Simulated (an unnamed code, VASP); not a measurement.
# Cross-check of BeFe3 between VASP and the unnamed code

Wanted: the spread between two codes on one cell, functional and k mesh. The cell is taken from a series of runs on this material, whose earlier steps may have relaxed, scaled, displaced or heated it; both programs get it as it stands.

Program: the unnamed code. Level of theory: plane waves, with VASP 6.6.1 beside it; PBEsol. Results are calculated unless marked as measured.

In doubt: warnings of the run leave room for a lower electronic state (step 3), so energies may not be the lowest and differences between runs may mislead.

## 1. The starting structure

It takes space group Cmmm (No. 65, orthorhombic). The conventional cell has a = 3.088 Å, b = 3.764 Å, c = 7.359 Å, α = 90.00°, β = 90.00°, γ = 90.00°. Be has 8 Fe at 2.28 to 2.52 Å and 4 Be at 2.43 Å nearest. Nearest to Fe lie 4 Be at 2.28 to 2.52 Å and 6 Fe at 2.43 to 2.52 Å. Nearest to Fe lie 8 Fe at 2.43 to 2.52 Å. Farther neighbours are not listed.

Coordinates:

```xyz
4
Lattice="1.5440 -1.8818 0.0000 1.5440 1.8818 0.0000 0.0000 0.0000 7.3593" Properties=species:S:1:pos:R:3 pbc="T T T"
Be    0.0000    0.0000    3.6797
Fe    1.5440    0.0000    1.9973
Fe    0.0000    0.0000    0.0000
Fe    1.5440    0.0000    5.3620
```

## 2. VASP: single point, PBEsol

A single point takes one fixed geometry, so differences don't come from the geometry; what else differs is listed under the comparison.

Lines of VASP's logs that name or quote its potential files are left out.

INCAR reads:

```
SYSTEM = BeFe3
PREC = Accurate ; ENCUT = 520
EDIFF = 1E-6 ; ISMEAR = -1
SIGMA = 0.1 ; LREAL = .False.
LASPH = .True. ; NELM = 150
ALGO = Normal ; ISIF = 2
LWAVE = .False. ; LCHARG = .True.
ISPIN = 2 ; MAGMOM = 0 2.8 -2.8 2.8
LORBIT = 11 ; LMAXMIX = 4
GGA = PS ; LELF = .True.
LVHAR = .True. ; NBANDS = 25
```

POSCAR reads:

```
BeFe3
1.0
    1.5440155800     -1.8817533800      0.0000000000
    1.5440155800      1.8817533800      0.0000000000
    0.0000000000      0.0000000000      7.3593011700
Be Fe
1 3
Direct
    0.0000000000      0.0000000000      0.5000000000
    0.5000000000      0.5000000000      0.2713991600
    0.0000000000      0.0000000000      0.0000000000
    0.5000000000      0.5000000000      0.7286008400
```

KPOINTS reads:

```
Automatic mesh
0
Gamma
  7 7 3
  0 0 0
```

PAW data sets: Be and Fe (PBE family, release 64).

Command:

```console
> mpirun -np 1 vasp_std > vasp.out
```

Numbers of over 12 decimals in the logs are rounded to 6 here.

Output:

```text
[banner, memory and clock lines left out]
POSCAR found type information on POSCAR BeFe
 POSCAR found :  2 types and       4 ions
|                                                                             |
|                                                                             |
|     You enforced a specific xc type in the INCAR file but a different       |
|     [... a line on the potential file left out ...]
|     I HOPE YOU KNOW WHAT YOU ARE DOING!                                     |
|                                                                             |

 LDA part: xc-table for (Slater+PW92), standard interpolation
 POSCAR, INCAR and KPOINTS ok, starting setup
 FFT: planning ... GRIDC
 FFT: planning ... GRID_SOFT
 FFT: planning ... GRID
 WAVECAR not read
 entering main loop
N       E                     dE             d eps       ncg     rms          rms(c)
DAV:   1     0.156436100434E+03    0.15644E+03   -0.10959E+04  3280   0.123E+03
DAV:   2    -0.286024599696E+02   -0.18504E+03   -0.17154E+03  3200   0.266E+02
DAV:   3    -0.366808650601E+02   -0.80784E+01   -0.76440E+01  3774   0.769E+01
DAV:   4    -0.367780313454E+02   -0.97166E-01   -0.96994E-01  3686   0.868E+00
DAV:   5    -0.367791210691E+02   -0.10897E-02   -0.10896E-02  3919   0.853E-01    0.232E+01
DAV:   6    -0.347031327760E+02    0.20760E+01   -0.45769E+01  4006   0.104E+02    0.262E+01
DAV:   7    -0.423147959043E+02   -0.76117E+01   -0.39968E+01  4055   0.117E+02    0.478E+01
DAV:   8    -0.305156066283E+02    0.11799E+02   -0.52981E+01  4145   0.600E+01    0.597E+00
DAV:   9    -0.305920066040E+02   -0.76400E-01   -0.89747E-01  3756   0.965E+00    0.297E+00
DAV:  10    -0.305896616349E+02    0.23450E-02   -0.86895E-02  4277   0.384E+00    0.222E+00
DAV:  11    -0.305982995825E+02   -0.86379E-02   -0.62666E-02  4914   0.296E+00    0.102E+00
DAV:  12    -0.306098675698E+02   -0.11568E-01   -0.33291E-02  5377   0.208E+00    0.599E-01
DAV:  13    -0.306125651483E+02   -0.26976E-02   -0.15294E-02  5415   0.139E+00    0.280E-01
DAV:  14    -0.306127925548E+02   -0.22741E-03   -0.13851E-03  4617   0.472E-01    0.153E-01
DAV:  15    -0.306129572858E+02   -0.16473E-03   -0.35673E-04  4621   0.262E-01    0.649E-02
DAV:  16    -0.306129828334E+02   -0.25548E-04   -0.49705E-05  4426   0.680E-02    0.357E-02
DAV:  17    -0.306129850937E+02   -0.22603E-05   -0.32057E-05  4687   0.646E-02    0.175E-02
DAV:  18    -0.306129852081E+02   -0.11439E-06   -0.62030E-06  2885   0.332E-02
   1 F= -.30612985E+02 E0= -.30544159E+02  d E =-.137652E+00  mag=     1.8633
```

Parts of OUTCAR (step 2):

```text
 ion  position               nearest neighbor table
   1  0.000  0.000  0.500-   2 2.28   4 2.28   2 2.28   4 2.28   2 2.52   4 2.52   2 2.52   4 2.52

   2  0.500  0.500  0.271-   1 2.28   1 2.28   1 2.52   1 2.52   3 2.52   3 2.52   3 2.74   3 2.74

   3  0.000  0.000  0.000-   2 2.52   4 2.52   2 2.52   4 2.52   2 2.74   4 2.74   2 2.74   4 2.74

   4  0.500  0.500  0.729-   1 2.28   1 2.28   1 2.52   1 2.52   3 2.52   3 2.52   3 2.74   3 2.74

The overall configuration has the point symmetry D_2h.

----------------------------------------------------------------------------------------

  volume of cell :      42.7643

  direct lattice vectors                    reciprocal lattice vectors
     1.544015580 -1.881753380  0.000000000     0.323830929 -0.265709633  0.000000000
     1.544015580  1.881753380  0.000000000     0.323830929  0.265709633  0.000000000
     0.000000000  0.000000000  7.359301170     0.000000000  0.000000000  0.135882467

 Following reciprocal coordinates:
            Coordinates               Weight
  0.000000  0.000000  0.000000      1.000000
  0.142857  0.000000  0.000000      4.000000
  0.285714  0.000000  0.000000      4.000000
  0.428571  0.000000  0.000000      4.000000
  0.142857  0.142857  0.000000      2.000000
  0.285714  0.142857  0.000000      4.000000
[...]
13       5.9850      0.09110
     14       6.3098      0.00388
     15       6.6656      0.00011
     16       6.8469      0.00002
     17       6.9403      0.00001
     18       7.2982      0.00000
     19       7.3559      0.00000
     20      15.6024      0.00000
     21      17.3031      0.00000
     22      18.2052      0.00000
     23      19.0174      0.00000
     24      23.2469      0.00000
     25      23.7514      0.00000

 k-point    18 :       0.1429    0.0000    0.3333
  band No.  band energies     occupation
      1      -2.4049      1.00000
      2      -1.3177      1.00000
      3       1.0306      1.00000
      4       2.3560      1.00000
      5       2.4153      1.00000
      6       3.5725      1.00000
      7       3.8781      1.00000
      8       3.9595      1.00000
      9       4.1112      1.00000
     10       4.3813      1.00000
     11       4.6289      0.99999
     12       5.0811      0.99882
     13       5.5900      0.83894
     14       6.6021      0.00021
     15       6.8001      0.00003
     16       6.9098      0.00001
     17       7.1454      0.00000
     18       7.1699      0.00000
     19       7.8718      0.00000
     20      14.9117      0.00000
     21      15.9695      0.00000
     22      17.9568      0.00000
     23      19.3825      0.00000
     24      20.1547      0.00000
     25      23.1039      0.00000

 k-point    19 :       0.2857    0.0000    0.3333
  band No.  band energies     occupation
      1      -1.0781      1.00000
      2       0.0901      1.00000
      3       1.8014      1.00000
      4       2.3517      1.00000
      5       2.9639      1.00000
      6       3.3068      1.00000
      7       3.7150      1.00000
      8       4.1763      1.00000
      9       4.2928      1.00000
     10       4.4486      1.00000
     11       4.5098      1.00000
     12       4.5734      0.99999
     13       5.8802      0.22232
     14       6.7090      0.00007
     15       6.8204      0.00002
     16       6.8804      0.00001
     17       6.9317      0.00001
     18       7.4331      0.00000
     19       9.3242      0.00000
     20      12.1221      0.00000
     21      15.2205      0.00000
     22      16.6648      0.00000
     23      18.1608      0.00000
     24      18.4956      0.00000
     25      19.6639      0.00000

 k-point    20 :       0.4286    0.0000    0.3333
  band No.  band energies     occupation
      1       0.5736      1.00000
      2       1.3567      1.00000
      3       1.8613      1.00000
      4       2.5945      1.00000
      5       2.9563      1.00000
      6       3.2995      1.00000
      7       3.7790      1.00000
      8       3.8725      1.00000
      9       4.2213      1.00000
     10       4.5227      1.00000
     11       4.6933      0.99998
     12       4.8893      0.99983
     13       6.6403      0.00014
     14       6.7152      0.00007
     15       6.7728      0.00004
     16       6.8266      0.00002
     17       6.9236      0.00001
     18       7.7716      0.00000
     19       9.0113      0.00000
     20      12.4185      0.00000
     21      12.9436      0.00000
     22      14.1807      0.00000
     23      16.0505      0.00000
     24      18.5025      0.00000
     25      18.8963      0.00000

 [... further k-points ...]

------------------------ aborting loop because EDIFF is reached ----------------------------------------

  FORCE on cell =-STRESS in cart. coord.  units (eV):
  Direction    XX          YY          ZZ          XY          YZ          ZX
  --------------------------------------------------------------------------------------
  augment   114.56487   114.46252   113.71056     0.00000    -0.00000    -0.00000
  -------------------------------------------------------------------------------------
  Total       -1.8465707     -4.1254081     -4.1166119     -0.0000000      0.0000000      0.0000000
  in kB      -69.1823917   -154.5597976   -154.2302482     -0.0000000      0.0000000      0.0000000
  external PRESSURE =    -125.9908125 kB  Pullay stress =       0.0000000 kB

 VOLUME and BASIS-vectors are now :
 -----------------------------------------------------------------------------
  energy-cutoff  :      520.00
  volume of cell :       42.76
      direct lattice vectors                 reciprocal lattice vectors
     1.544015580 -1.881753380  0.000000000     0.323830929 -0.265709633  0.000000000
     1.544015580  1.881753380  0.000000000     0.323830929  0.265709633  0.000000000
     0.000000000  0.000000000  7.359301170     0.000000000  0.000000000  0.135882467

 POSITION                                       TOTAL-FORCE (eV/Angst)
 -----------------------------------------------------------------------------------
      0.00000      0.00000      3.67965         0.000000      0.000000      0.000000
      1.54402      0.00000      1.99731        -0.000000     -0.000000     -0.435254
      0.00000      0.00000      0.00000         0.000000     -0.000000      0.000000
      1.54402      0.00000      5.36199         0.000000     -0.000000      0.435254
 -----------------------------------------------------------------------------------
    total drift:                                0.000000      0.000000      0.000000

  FREE ENERGIE OF THE ION-ELECTRON SYSTEM (eV)
  ---------------------------------------------------
  free  energy   TOTEN  =       -30.6129852081 eV

  energy  without entropy=      -30.4753327218  energy(sigma->0) =      -30.54415896

 total charge
# of ion       s       p       d       tot
------------------------------------------
    1        0.431   0.664   0.000   1.095
    2        0.485   0.554   6.250   7.289
    3        0.484   0.541   6.196   7.222
    4        0.485   0.554   6.250   7.289
--------------------------------------------------
tot          1.886   2.314  18.697  22.896

 magnetization (x)
# of ion       s       p       d       tot
------------------------------------------
    1       -0.018  -0.065   0.000  -0.083
    2        0.014   0.015   1.960   1.988
    3       -0.020  -0.041  -1.961  -2.022
    4        0.014   0.015   1.960   1.988
--------------------------------------------------
tot         -0.010  -0.077   1.959   1.871

[... 4 further parts left out ...]
```

The run ends at a pressure of -12.60 GPa, with forces up to 0.44 eV/Å.

[end of part 1 of 2]

[Lines on the potential files, build, host, timing and source positions are cut from VASP's logs without a mark.]

[Logs are printed without paths, hosts, clocks, repeated set-up lines and the standing remarks that a program may print on its own settings, such as how far it seeks lower states.]

[Hosts, paths, dates, database ids (printed as entryN), source tags and the programs' standing remarks are cut or masked in the printed files.]

[VASP runs that did not converge can be left out without a line of their own.]
